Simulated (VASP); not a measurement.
# YSn3 (Pm-3m) in VASP: a series of runs, part 3 of 3

VASP 6.6.1. The steps go on from the part before.

## 6. Electric field gradients, PBEsol

This run uses another cell than the first one, of 25.40 Å³/atom.

Contents of INCAR:

```
SYSTEM = YSn3
PREC = Accurate
ENCUT = 520
EDIFF = 1E-8
ISMEAR = -1
SIGMA = 0.05
LREAL = .False.
LASPH = .True.
NELM = 100
ALGO = Normal
ISIF = 2
LWAVE = .False.
LCHARG = .False.
GGA = PS
LEFG = .True.
NBANDS = 34
```

Contents of KPOINTS:

```
regular mesh
0
Gamma
  8 8 8
  0 0 0
```

Contents of POSCAR:

```
YSn3
1.0
    4.6660000000      0.0000000000      0.0000000000
    0.0000000000      4.6660000000      0.0000000000
    0.0000000000      0.0000000000      4.6660000000
Y Sn
1 3
Direct
    0.0000000000      0.0000000000      0.0000000000
    0.0000000000      0.5000000000      0.5000000000
    0.5000000000      0.0000000000      0.5000000000
    0.5000000000      0.5000000000      0.0000000000
```

Potentials or basis: VASP PAW PBE potentials, release 64 (Y_sv, Sn_d).

The run is started by

```console
$ cat potpaw_PBE.64/Y_sv/POTCAR potpaw_PBE.64/Sn_d/POTCAR > POTCAR
$ mpirun -np 1 vasp_std > vasp.out
```

OUTCAR:

```text
SYSTEM = YSn3
   PREC = Accurate
   ENCUT = 520
   EDIFF = 1E-8
   ISMEAR = -1
   LREAL = .False.
   LASPH = .True.
   NELM = 100
   ISIF = 2
   GGA = PS

 ion  position               nearest neighbor table
   1  0.000  0.000  0.000-   2 3.30   3 3.30   4 3.30   2 3.30   3 3.30   2 3.30   4 3.30   2 3.30
                             3 3.30   4 3.30   3 3.30   4 3.30
   2  0.000  0.500  0.500-   1 3.30   3 3.30   4 3.30   1 3.30   4 3.30   1 3.30   3 3.30   1 3.30
                             3 3.30   4 3.30   4 3.30   3 3.30
   3  0.500  0.000  0.500-   1 3.30   2 3.30   4 3.30   1 3.30   4 3.30   2 3.30   4 3.30   4 3.30
                             1 3.30   2 3.30   1 3.30   2 3.30
   4  0.500  0.500  0.000-   1 3.30   2 3.30   3 3.30   2 3.30   3 3.30   1 3.30   3 3.30   3 3.30
                             1 3.30   2 3.30   2 3.30   1 3.30

  LATTYP: Found a simple cubic cell.
 ALAT       =     4.6660000000

  Lattice vectors:

 A1 = (   4.6660000000,   0.0000000000,   0.0000000000)
 A2 = (   0.0000000000,   4.6660000000,   0.0000000000)
 A3 = (   0.0000000000,   0.0000000000,   4.6660000000)

Analysis of symmetry for initial positions (statically):
=====================================================================
 Subroutine PRICEL returns:
 Original cell was already a primitive cell.

 Routine SETGRP: Setting up the symmetry group for a
 simple cubic supercell.

 Subroutine GETGRP returns: Found 48 space group operations
 (whereof 48 operations were pure point group operations)
 out of a pool of 48 trial point group operations.

The static configuration has the point symmetry O_h .

Analysis of symmetry for dynamics (positions and initial velocities):
[... 1064 lines left out ...]
  --------------------------------------------------------------------------------------
  -------------------------------------------------------------------------------------
  Total       -0.5683875     -0.5683875     -0.5683875      0.0000000     -0.0000000      0.0000000
  in kB       -8.9643937     -8.9643937     -8.9643937      0.0000000     -0.0000000      0.0000000
  external PRESSURE =      -8.9643937 kB  Pullay stress =       0.0000000 kB

 VOLUME and BASIS-vectors are now :
 -----------------------------------------------------------------------------
  energy-cutoff  :      520.00
  volume of cell :      101.59
      direct lattice vectors                 reciprocal lattice vectors
     4.666000000  0.000000000  0.000000000     0.214316331  0.000000000  0.000000000
     0.000000000  4.666000000  0.000000000     0.000000000  0.214316331  0.000000000
     0.000000000  0.000000000  4.666000000     0.000000000  0.000000000  0.214316331

 POSITION                                       TOTAL-FORCE (eV/Angst)
 -----------------------------------------------------------------------------------
      0.00000      0.00000      0.00000         0.000000      0.000000      0.000000
      0.00000      2.33300      2.33300         0.000000      0.000000      0.000000
      2.33300      0.00000      2.33300         0.000000      0.000000      0.000000
      2.33300      2.33300      0.00000         0.000000      0.000000      0.000000
 -----------------------------------------------------------------------------------
    total drift:                                0.000000      0.000000      0.000000

  FREE ENERGIE OF THE ION-ELECTRON SYSTEM (eV)
  ---------------------------------------------------
  free  energy   TOTEN  =       -21.6097428884 eV

  energy  without entropy=      -21.5886411387  energy(sigma->0) =      -21.59919201

 Electric field gradients (V/A^2)
---------------------------------------------------------------------
 ion       V_xx      V_yy      V_zz      V_xy      V_xz      V_yz
---------------------------------------------------------------------
   1      -0.000    -0.000    -0.000     0.000    -0.000     0.000
   2     138.952   -69.476   -69.476    -0.000     0.000     0.000
   3     -69.476   138.952   -69.476     0.000    -0.000    -0.000
   4     -69.476   -69.476   138.952     0.000     0.000    -0.000
---------------------------------------------------------------------

 Electric field gradients after diagonalization (V/A^2)
 (convention: |V_zz| > |V_xx| > |V_yy|)
----------------------------------------------------------------------
 ion       V_xx      V_yy      V_zz     asymmetry (V_yy - V_xx)/ V_zz
----------------------------------------------------------------------
   1      -0.000    -0.000    -0.000      -0.015
   2     -69.476   -69.476   138.952       0.000
   3     -69.476   -69.476   138.952       0.000
   4     -69.476   -69.476   138.952       0.000
----------------------------------------------------------------------

           NMR quadrupolar parameters

 Cq : quadrupolar parameter    Cq=e*Q*V_zz/h
 eta: asymmetry parameters     (V_yy - V_xx)/ V_zz
 Q  : nuclear electric quadrupole moment in mb (millibarn)
----------------------------------------------------------------------
 ion       Cq(MHz)       eta       Q (mb)
----------------------------------------------------------------------
   1      -0.000      -0.015       1.000
   2       0.336       0.000       1.000
   3       0.336       0.000       1.000
   4       0.336       0.000       1.000
----------------------------------------------------------------------
```

OSZICAR:

```text
N       E                     dE             d eps       ncg     rms          rms(c)
DAV:   1     0.515657008097E+03    0.51566E+03   -0.26522E+04  2412   0.233E+03
DAV:   2     0.446830284263E+02   -0.47097E+03   -0.46189E+03  2380   0.561E+02
DAV:   3    -0.190673786636E+02   -0.63750E+02   -0.62891E+02  2934   0.184E+02
[... 11 lines left out ...]
DAV:  15    -0.216097428013E+02    0.30887E-07   -0.10934E-06  2714   0.608E-03    0.232E-03
DAV:  16    -0.216097428626E+02   -0.61367E-07   -0.59381E-08  2570   0.149E-03    0.860E-04
DAV:  17    -0.216097429201E+02   -0.57465E-07   -0.25604E-08  2358   0.765E-04    0.119E-03
DAV:  18    -0.216097428949E+02    0.25158E-07   -0.25596E-09  1396   0.415E-04    0.446E-04
DAV:  19    -0.216097428884E+02    0.65584E-08   -0.19585E-09  1374   0.243E-04
   1 F= -.21609743E+02 E0= -.21599192E+02  d E =-.211017E-01
```

Run time: 86 s. Hardware: 1 thread of AMD EPYC 9R45 (Zen 5), shared host; peak memory 0.25 GiB.

What came out:

```yaml
Free_energy: -21.6097 eV
Pressure: -0.9 GPa
Band_gap_on_the_k_mesh: zero (an odd number of electrons rules out a gap without spin polarisation)
Largest_electric_field_gradient_by_atom: Y -0.0; Sn +139.0 V/Å²
```

Electric field gradients, principal values (V/Å²):
| atom | least | middle | greatest (by size) |
| --- | --- | --- | --- |
| 1 Y | 0.000 | 0.000 | 0.000 |
| 2 Sn | -69.476 | -69.476 | 138.952 |
| 3 Sn | -69.476 | -69.476 | 138.952 |
| 4 Sn | -69.476 | -69.476 | 138.952 |

Caveat: without QUAD_EFG the Cq values of the log hold for a quadrupole moment of 1 mb, not for the nuclei; the PAW data sets were made with another functional, which shifts forces and pressure a little; spin-orbit coupling is left out, which moves the levels of the heavy elements.

## 7. Overview

| cell | gap on the mesh (eV) | pressure (GPa) |
| --- | --- | --- |
| a = 4.571 Å, 4 atoms | none | 3.4 |
| a = 4.635 Å, 4 atoms | none | 0.4 |
| a = 4.666 Å, 4 atoms | none | -0.9 |

Alike in all rows: task electric field gradients; level PBEsol; potentials or basis VASP PAW PBE potentials, release 64 (Y_sv, Sn_d); no spin polarisation; k mesh 8 × 8 × 8; cutoff (eV) 520; smearing fermi-dirac 0.05 eV.

Caveats: the PAW data sets were made with another functional, which shifts forces and pressure a little; spin-orbit coupling is left out, which moves the levels of the heavy elements; the cell stands under pressure (at least some runs).

Absolute energies hang on the potentials; compare differences alone.
